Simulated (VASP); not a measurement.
# LaInPt: structure and properties in VASP

Wanted: the relaxed cell of LaInPt and its properties. The steps: full relaxation (AM05), second relaxation, single point with fields (AM05), band structure (AM05), density of states (AM05) and independent-particle dielectric function (AM05). The start is a computed cell from the Materials Project.

Method: AM05; plane waves and PAW (La, In_d, Pt), in VASP 6.6.1.

## 1. Set-up

Before any relaxation, the start is as follows. The structure is hexagonal, space group P-62m (No. 189). Conventional cell: a = 7.721 Å, b = 7.721 Å, c = 4.184 Å, α = 90.00°, β = 90.00°, γ = 120.00°. La has 5 Pt at 3.13 to 3.20 Å and 6 In at 3.36 to 3.48 Å nearest. In has 4 Pt at 2.82 to 2.97 Å and 2 In at 3.28 Å and 6 La at 3.36 to 3.48 Å nearest. Pt has 3 In at 2.97 Å and 6 La at 3.13 Å nearest. Nearest to Pt lie 6 In at 2.82 Å and 3 La at 3.20 Å. Farther neighbours are not listed.

Coordinates:

```
La In Pt
1.0
     7.72094    0.00000    0.00000
    -3.86047    6.68653    0.00000
     0.00000    0.00000    4.18450
La In Pt
3 3 3
Direct
  0.41395 0.41395 0.50000
  0.00000 0.58605 0.50000
  0.58605 0.00000 0.50000
  0.75507 0.75507 0.00000
  0.24493 0.00000 0.00000
  0.00000 0.24493 0.00000
  0.66667 0.33333 0.00000
  0.33333 0.66667 0.00000
  0.00000 0.00000 0.50000
```

## 2. Full relaxation (AM05)

The start need not lie at this functional's minimum. ISIF = 3 frees volume, shape and positions, and EDIFFG sets the threshold on forces and stress at which the search stops. AM05 is built from the electron gas and the surface model, and does well on lattice constants.

Contents of INCAR:

```
SYSTEM = LaInPt
PREC = Accurate
ENCUT = 400
EDIFF = 1E-06
NELM = 100
ISMEAR = 1
SIGMA = 0.2
LREAL = .FALSE.
ALGO = Normal
GGA = AM
NBANDS = 63
LASPH = .TRUE.
LORBIT = 11
LWAVE = .FALSE.
LCHARG = .FALSE.
KPAR = 8
IBRION = 2
NSW = 60
ISIF = 3
EDIFFG = -0.01
```

Contents of POSCAR:

```
LaInPt
1.0
    7.7209416848      0.0000000000      0.0000000000
   -3.8604708424      6.6865316402      0.0000000000
    0.0000000000      0.0000000000      4.1844981000
La In Pt
3 3 3
Direct
    0.4139530200      0.4139530200      0.5000000000
    0.0000000000      0.5860469800      0.5000000000
    0.5860469800      0.0000000000      0.5000000000
    0.7550669700      0.7550669700      0.0000000000
    0.2449330300      0.0000000000      0.0000000000
    0.0000000000      0.2449330300      0.0000000000
    0.6666666700      0.3333333300      0.0000000000
    0.3333333300      0.6666666700      0.0000000000
    0.0000000000      0.0000000000      0.5000000000
```

Contents of KPOINTS:

```
Automatic mesh
0
Gamma
4 4 6
0 0 0
```

The projector-augmented-wave data sets are La, In_d and Pt (PBE family, release 64).

The run is started by

```console
> mpirun -np 8 vasp_std
```

The log of the run:

```text
[banner, memory and clock lines left out]
running    8 mpi-ranks, on    1 nodes
 distrk:  each k-point on    1 cores,    8 groups
 distr:  one band on    1 cores,    1 groups

 POSCAR found type information on POSCAR LaInPt
 POSCAR found :  3 types and       9 ions
|                                                                             |
|           W    W    AA    RRRRR   N    N  II  N    N   GGGG   !!!           |
|           W    W   A  A   R    R  NN   N  II  NN   N  G    G  !!!           |
|           W    W  A    A  R    R  N N  N  II  N N  N  G       !!!           |
|           W WW W  AAAAAA  RRRRR   N  N N  II  N  N N  G  GGG   !            |
|           WW  WW  A    A  R   R   N   NN  II  N   NN  G    G                |
|           W    W  A    A  R    R  N    N  II  N    N   GGGG   !!!           |
|                                                                             |
|     For optimal performance we recommend to set                             |
|       NCORE = 2 up to number-of-cores-per-socket                            |
|     NCORE specifies how many cores store one orbital (NPAR=cpu/NCORE).      |
|     This setting can greatly improve the performance of VASP for DFT.       |
|     The default, NCORE=1 might be grossly inefficient on modern             |
|     multi-core architectures or massively parallel machines. Do your        |
|     Unfortunately you need to use the default for GW and RPA                |
|     calculations (for HF NCORE is supported but not extensively tested      |
|     yet).                                                                   |
|                                                                             |

|                                                                             |
|               ----> ADVICE to this user running VASP <----                  |
|                                                                             |
|     You enforced a specific xc type in the INCAR file but a different       |
|     [... a line on the potential file left out ...]
|     I HOPE YOU KNOW WHAT YOU ARE DOING!                                     |
|                                                                             |

 LDA part: xc-table for (Slater+PW92), standard interpolation
 POSCAR, INCAR and KPOINTS ok, starting setup
 FFT: planning ... GRIDC
 FFT: planning ... GRID_SOFT
 FFT: planning ... GRID
 WAVECAR not read
 entering main loop
       N       E                     dE             d eps       ncg     rms          rms(c)
DAV:   1     0.108081253429E+04    0.10808E+04   -0.34282E+04  2016   0.203E+03
DAV:   2     0.268399256681E+03   -0.81241E+03   -0.76514E+03  2056   0.449E+02
DAV:   3     0.144189721971E+02   -0.25398E+03   -0.24564E+03  2704   0.250E+02
DAV:   4    -0.441787565226E+02   -0.58598E+02   -0.56029E+02  3365   0.999E+01
DAV:   5    -0.530862840723E+02   -0.89075E+01   -0.86241E+01  3776   0.385E+01    0.144E+01
DAV:   6    -0.527427444512E+02    0.34354E+00   -0.44996E+01  3288   0.295E+01    0.667E+00
DAV:   7    -0.519158178493E+02    0.82693E+00   -0.83706E+00  3577   0.157E+01    0.381E+00
DAV:   8    -0.519558844537E+02   -0.40067E-01   -0.22108E+00  3528   0.653E+00    0.212E+00
DAV:   9    -0.518812826617E+02    0.74602E-01   -0.56039E-01  3896   0.395E+00    0.701E-01
DAV:  10    -0.518835958903E+02   -0.23132E-02   -0.61951E-02  3800   0.142E+00    0.413E-01
DAV:  11    -0.518836450010E+02   -0.49111E-04   -0.92328E-03  3928   0.587E-01    0.176E-01
DAV:  12    -0.518839112656E+02   -0.26626E-03   -0.27092E-03  3912   0.258E-01    0.839E-02
DAV:  13    -0.518841056542E+02   -0.19439E-03   -0.12146E-03  3744   0.159E-01    0.476E-02
DAV:  14    -0.518841717436E+02   -0.66089E-04   -0.32793E-04  3984   0.835E-02    0.317E-02
DAV:  15    -0.518842296183E+02   -0.57875E-04   -0.53722E-04  3576   0.845E-02    0.179E-02
DAV:  16    -0.518842302980E+02   -0.67971E-06   -0.84087E-05  3432   0.546E-02    0.858E-03
DAV:  17    -0.518842353979E+02   -0.51000E-05   -0.45835E-05  3144   0.236E-02    0.337E-03
DAV:  18    -0.518842354798E+02   -0.81902E-07   -0.94607E-06  2752   0.183E-02
   1 F= -.51884235E+02 E0= -.51879883E+02  d E =-.518842E+02
 curvature:   0.00 expect dE= 0.000E+00 dE for cont linesearch  0.000E+00
 trial: gam= 0.00000 g(F)=  0.138E-02 g(S)=  0.298E+00 ort = 0.000E+00 (trialstep = 0.100E+01)
 search vector abs. value=  0.300E+00
 bond charge predicted
       N       E                     dE             d eps       ncg     rms          rms(c)
DAV:   1    -0.568560850845E+02   -0.49718E+01   -0.11979E+02  2667   0.793E+01    0.144E+01
DAV:   2    -0.526692365547E+02    0.41868E+01   -0.21627E+01  3097   0.410E+01    0.514E+00
DAV:   3    -0.519901740562E+02    0.67906E+00   -0.25594E+00  3313   0.134E+01    0.204E+00
DAV:   4    -0.518847496075E+02    0.10542E+00   -0.86170E-01  3576   0.594E+00    0.125E+00
DAV:   5    -0.518800884583E+02    0.46611E-02   -0.10386E-01  3610   0.219E+00    0.849E-01
DAV:   6    -0.518811234224E+02   -0.10350E-02   -0.21823E-02  3664   0.963E-01    0.411E-01
DAV:   7    -0.518821740219E+02   -0.10506E-02   -0.80313E-03  3777   0.523E-01    0.172E-01
DAV:   8    -0.518826426014E+02   -0.46858E-03   -0.30405E-03  3896   0.311E-01    0.703E-02
DAV:   9    -0.518827576079E+02   -0.11501E-03   -0.87403E-04  3857   0.157E-01    0.490E-02
DAV:  10    -0.518828562389E+02   -0.98631E-04   -0.52829E-04  3896   0.985E-02    0.243E-02
DAV:  11    -0.518828878911E+02   -0.31652E-04   -0.23555E-04  4002   0.710E-02    0.872E-03
DAV:  12    -0.518828914148E+02   -0.35237E-05   -0.51176E-05  3320   0.388E-02    0.658E-03
DAV:  13    -0.518828944773E+02   -0.30625E-05   -0.31568E-05  3216   0.225E-02    0.237E-03
DAV:  14    -0.518828949132E+02   -0.43592E-06   -0.51184E-06  1896   0.143E-02
   2 F= -.51882895E+02 E0= -.51881310E+02  d E =0.134057E-02
[... from here on, the cycles between the ionic steps are left out ...]
   3 F= -.51962190E+02 E0= -.51959244E+02  d E =-.779545E-01
   4 F= -.51962174E+02 E0= -.51959257E+02  d E =-.779387E-01
   5 F= -.51963645E+02 E0= -.51960831E+02  d E =-.147092E-02
   6 F= -.51965166E+02 E0= -.51962521E+02  d E =-.299157E-02
   7 F= -.51964704E+02 E0= -.51962375E+02  d E =-.253030E-02
   8 F= -.51965518E+02 E0= -.51963004E+02  d E =-.334417E-02
   9 F= -.51966050E+02 E0= -.51963679E+02  d E =-.531908E-03
  10 F= -.51966051E+02 E0= -.51963682E+02  d E =-.532601E-03
  11 F= -.51966330E+02 E0= -.51964186E+02  d E =-.279175E-03
 trial-energy change:   -0.000279  1 .order   -0.000267   -0.000643    0.000109
 step:   0.8992(harm=  0.8872)  dis= 0.00349  next Energy=   -51.966337 (dE=-0.286E-03)
 bond charge predicted
       N       E                     dE             d eps       ncg     rms          rms(c)
DAV:   1    -0.519663658745E+02   -0.36609E-04   -0.33524E-03  3126   0.382E-01    0.441E-02
DAV:   2    -0.519663448154E+02    0.21059E-04   -0.36858E-04  3368   0.148E-01    0.170E-02
DAV:   3    -0.519663401059E+02    0.47095E-05   -0.31685E-05  3676   0.473E-02    0.844E-03
DAV:   4    -0.519663379502E+02    0.21557E-05   -0.40823E-06  2048   0.172E-02    0.317E-03
DAV:   5    -0.519663376087E+02    0.34158E-06   -0.15065E-06  1402   0.127E-02
  12 F= -.51966338E+02 E0= -.51964164E+02  d E =-.286652E-03
 curvature:  -0.90 expect dE=-0.964E-05 dE for cont linesearch -0.121E-05
 trial: gam= 0.00000 g(F)=  0.797E-05 g(S)=  0.273E-05 ort =-0.412E-04 (trialstep = 0.101E+01)
 search vector abs. value=  0.107E-04
 reached required accuracy - stopping structural energy minimisation
```

Run time: 4 min. Hardware: 8 MPI ranks of Intel Xeon 6975P-C (Granite Rapids), shared host; peak memory 3.2 GiB; 26 min of CPU time.

Lines that name or quote the potential files are left out of all logs, and their timing lines are given in words.

OUTCAR, selected parts (step 2):

```text
ion  position               nearest neighbor table
   1  0.414  0.414  0.500-   7 3.13   7 3.13   8 3.13   8 3.13   9 3.20   4 3.36   4 3.36   6 3.48
                             6 3.48   5 3.48   5 3.48
   2  0.000  0.586  0.500-   8 3.13   8 3.13   7 3.13   7 3.13   9 3.20   6 3.36   6 3.36   4 3.48
                             4 3.48   5 3.48   5 3.48
   3  0.586  0.000  0.500-   7 3.13   7 3.13   8 3.13   8 3.13   9 3.20   5 3.36   5 3.36   6 3.48
                             6 3.48   4 3.48   4 3.48
   4  0.755  0.755  0.000-   9 2.82   9 2.82   8 2.97   7 2.97   5 3.28   6 3.28   1 3.36   1 3.36
                             2 3.48   2 3.48   3 3.48   3 3.48
   5  0.245  0.000  0.000-   9 2.82   9 2.82   8 2.97   7 2.97   4 3.28   6 3.28   3 3.36   3 3.36
                             1 3.48   2 3.48   1 3.48   2 3.48
   6  0.000  0.245  0.000-   9 2.82   9 2.82   7 2.97   8 2.97   5 3.28   4 3.28   2 3.36   2 3.36
                             1 3.48   1 3.48   3 3.48   3 3.48
   7  0.667  0.333  0.000-   6 2.97   5 2.97   4 2.97   3 3.13   3 3.13   2 3.13   2 3.13   1 3.13
                             1 3.13
   8  0.333  0.667  0.000-   5 2.97   6 2.97   4 2.97   2 3.13   2 3.13   3 3.13   3 3.13   1 3.13
                             1 3.13
   9  0.000  0.000  0.500-   5 2.82   5 2.82   6 2.82   4 2.82   4 2.82   6 2.82   3 3.20   2 3.20
                             1 3.20

  LATTYP: Found a hexagonal cell.
 ALAT       =     7.7209416848
 C/A-ratio  =     0.5419673235

 Subroutine GETGRP returns: Found 12 space group operations
 (whereof 12 operations were pure point group operations)

The static configuration has the point symmetry D_3h.

 Found     16 irreducible k-points:

   k-points           NKPTS =     16   k-points in BZ     NKDIM =     16   number of bands    NBANDS=     63

   dimension x,y,z NGX =    50 NGY =   50 NGZ =   28
   dimension x,y,z NGXF=   100 NGYF=  100 NGZF=   56

   ENCUT  =  400.0 eV  29.40 Ry    5.42 a.u.  12.59 12.59  6.82*2*pi/ulx,y,z

   NELECT =     102.0000    total number of electrons

 k-points in reciprocal lattice and weights: Automatic mesh
   0.00000000  0.00000000  0.00000000       0.010
   0.25000000  0.00000000  0.00000000       0.062
   0.50000000  0.00000000  0.00000000       0.031
   0.25000000  0.25000000  0.00000000       0.062
   0.00000000  0.00000000  0.16666667       0.021
   0.25000000  0.00000000  0.16666667       0.125
   0.50000000  0.00000000  0.16666667       0.062
   0.25000000  0.25000000  0.16666667       0.125
   0.00000000  0.00000000  0.33333333       0.021
[...]
0.50000000  0.00000000  0.50000000       0.031
   0.25000000  0.25000000  0.50000000       0.062

 average (electrostatic) potential at core
       1 -94.1353       2 -94.1353       3 -94.1353       4 -91.1410       5 -91.1410
       6 -91.1410       7 -64.1340       8 -64.1340       9 -64.1239

 E-fermi :   9.4501

 k-point     1 :       0.0000    0.0000    0.0000
  band No.  band energies     occupation
    ...
     45       6.7593      2.00000
     46       7.2577      2.00000
     47       7.2577      2.00000
     48       7.4719      2.00000
     49       7.4719      2.00000
     50      10.1901     -0.00000
     51      10.1901     -0.00000
     52      10.2258     -0.00000
     53      10.4056     -0.00000
     54      10.5656     -0.00000
    ...

 k-point     2 :       0.2500    0.0000    0.0000
  band No.  band energies     occupation
    ...
     46       6.7534      2.00000
     47       7.1704      2.00000
     48       8.3702      2.00000
     49       8.6419      2.00000
     50       9.4105      1.32805
     51      10.0116     -0.00053
     52      10.1788     -0.00000
     53      10.3098     -0.00000
     54      10.7492     -0.00000
     55      10.8703     -0.00000
    ...

 k-point     3 :       0.5000    0.0000    0.0000
  band No.  band energies     occupation
    ...
     45       6.5635      2.00000
     46       6.6099      2.00000
     47       7.5548      2.00000
     48       8.4095      2.00000
     49       9.3947      1.44946
     50       9.5957      0.06149
     51       9.7452     -0.05744
     52       9.9004     -0.00653
     53      10.5144     -0.00000
     54      10.5163     -0.00000
    ...

  Total        0.0133098      0.0133098     -0.0124842      0.0000000     -0.0000000      0.0000000
  in kB        0.1022822      0.1022822     -0.0959377      0.0000000     -0.0000000      0.0000000
  external PRESSURE =       0.0362089 kB  Pullay stress =       0.0000000 kB

  energy-cutoff  :      400.00
  volume of cell :      208.49
      direct lattice vectors                 reciprocal lattice vectors
     7.635150752  0.000000000 -0.000000000     0.130973183  0.075617403 -0.000000000
    -3.817575376  6.612234513 -0.000000000    -0.000000000  0.151234805 -0.000000000
     0.000000000  0.000000000  4.129683981     0.000000000  0.000000000  0.242149279

 POSITION                                       TOTAL-FORCE (eV/Angst)
 -----------------------------------------------------------------------------------
      1.56975      2.71889      2.06484         0.001889      0.003272     -0.000000
     -2.24782      3.89334      2.06484         0.001889     -0.003272      0.000000
      4.49564      0.00000      2.06484        -0.003779      0.000000      0.000000
      2.87389      4.97773     -0.00000        -0.003192     -0.005530      0.000000
      1.88736      0.00000      0.00000         0.006385      0.000000      0.000000
     -0.94368      1.63450     -0.00000        -0.003192      0.005530     -0.000000
      3.81758      2.20408     -0.00000        -0.000000      0.000000      0.000000
     -0.00000      4.40816     -0.00000        -0.000000      0.000000      0.000000
     -0.00000      0.00000      2.06484        -0.000000      0.000000      0.000000
 -----------------------------------------------------------------------------------
    total drift:                                0.000000      0.000001      0.000001

  FREE ENERGIE OF THE ION-ELECTRON SYSTEM (eV)
  ---------------------------------------------------
  free  energy   TOTEN  =       -51.9663376087 eV

  energy  without entropy=      -51.9598181741  energy(sigma->0) =      -51.96416446

 reached required accuracy - stopping structural energy minimisation

 total charge
# of ion       s       p       d       f       tot
--------------------------------------------------
    1        2.069   5.608   0.763   0.158   8.597
    2        2.069   5.608   0.763   0.158   8.597
    3        2.069   5.608   0.763   0.158   8.597
    4        0.885   0.755   9.865   0.000  11.505
    5        0.885   0.755   9.865   0.000  11.505
    6        0.885   0.755   9.865   0.000  11.505
    7        0.794   0.391   8.114   0.000   9.299
    8        0.794   0.391   8.114   0.000   9.299
    9        0.729   0.514   8.112   0.000   9.356
--------------------------------------------------
tot         11.178  20.383  56.224   0.473  88.258

[... 3 further parts left out ...]
```

CONTCAR:

```
LaInPt
   1.00000000000000
     7.6351507519030193    0.0000000000000000   -0.0000000000000000
    -3.8175753759515096    6.6122345128960145   -0.0000000000000000
     0.0000000000000000    0.0000000000000000    4.1296839806191388
  La              In              Pt
     3     3     3
Direct
     0.4111913270020638    0.4111913270020637    0.5000000000000000
     0.0000000000000000    0.5888086729979360    0.5000000000000000
     0.5888086729979360    0.0000000000000000    0.5000000000000000
     0.7528061841147380    0.7528061841147380    0.0000000000000000
     0.2471938158852621    0.0000000000000000    0.0000000000000000
     0.0000000000000000    0.2471938158852620    0.0000000000000000
     0.6666666699999979    0.3333333300000021    0.0000000000000000
     0.3333333300000021    0.6666666699999979    0.0000000000000000
     0.0000000000000000    0.0000000000000000    0.5000000000000000
```

The k-mesh is coarse for a metal. The PAW data sets were made with PBE, which is usual practice but a small mismatch for other functionals. The run keeps the 12 symmetry operations of its start, so it cannot find a distortion of lower symmetry.

Step by step:

```
step  energy less that of the first step (eV)  largest force (eV/Å)  pressure (GPa)  volume (Å³)
   1                                   0.0000                0.0937           -3.19       216.03
   2                                   0.0013                0.1730            3.70       201.42
   3                                  -0.0780                0.0959           -0.02       208.56
   4                                  -0.0779                0.0965            0.06       208.41
   5                                  -0.0794                0.0654            0.07       208.38
   6                                  -0.0809                0.0524            0.07       208.32
   7                                  -0.0805                0.0886            0.10       208.20
   8                                  -0.0813                0.0511            0.08       208.27
   9                                  -0.0818                0.0225           -0.13       208.74
  10                                  -0.0818                0.0221           -0.13       208.75
  11                                  -0.0821                0.0106            0.02       208.45
  12                                  -0.0821                0.0064            0.00       208.49
```

```
conventional cell, symmetrised  before  after  change
                         a (Å)   7.721  7.635  -1.1 %
                         b (Å)   7.721  7.635  -1.1 %
                         c (Å)   4.184  4.130  -1.3 %
              volume (Å³/atom)   24.00  23.17  -3.5 %
```

The atoms that moved most (Å, as changes of fractional coordinates times the final cell):

```
atom      dx      dy     dz  length
 La2  -0.011   0.018  0.000   0.021
 La3   0.021   0.000  0.000   0.021
 La1  -0.011  -0.018  0.000   0.021
 In6  -0.009   0.015  0.000   0.017
 In5   0.017   0.000  0.000   0.017
 In4  -0.009  -0.015  0.000   0.017
```

The relaxed structure:

```xyz
9
Lattice="7.6352 0.0000 0.0000 -3.8176 6.6122 0.0000 0.0000 0.0000 4.1297" Properties=species:S:1:pos:R:3 pbc="T T T"
La    1.5698    2.7189    2.0648
La   -2.2478    3.8933    2.0648
La    4.4956    0.0000    2.0648
In    2.8739    4.9777    0.0000
In    1.8874    0.0000    0.0000
In   -0.9437    1.6345    0.0000
Pt    3.8176    2.2041    0.0000
Pt    0.0000    4.4082    0.0000
Pt    0.0000    0.0000    2.0648
```

This step gave:

- electrons: 102
- bands: 63
- irreducible k-points: 16
- symmetry operations: 12
- free energy (TOTEN): -51.9663 eV
- energy at zero smearing: -51.9642 eV
- Fermi energy: 9.450 eV
- pressure: 0.003621 GPa
- metallic: yes
- SCF cycles over all ionic steps: 100

It ends with a largest force of 0.006 eV/Å and a pressure of 0.00 GPa.

[end of part 1 of 4]

[Lines on the potential files, build, host, timing and source positions are cut from VASP's logs without a mark.]

[Logs are printed without paths, hosts, clocks, repeated set-up lines and the standing remarks that a program may print on its own settings, such as how far it seeks lower states.]

[Hosts, paths, dates, database ids (printed as entryN), source tags and the programs' standing remarks are cut or masked in the printed files.]

[A measured line is paired with the nearest computed mode of its activity, which favours agreement.]

[In band tables of VASP the shares of atoms and orbitals are scaled to a sum of 1 inside the atoms' spheres.]
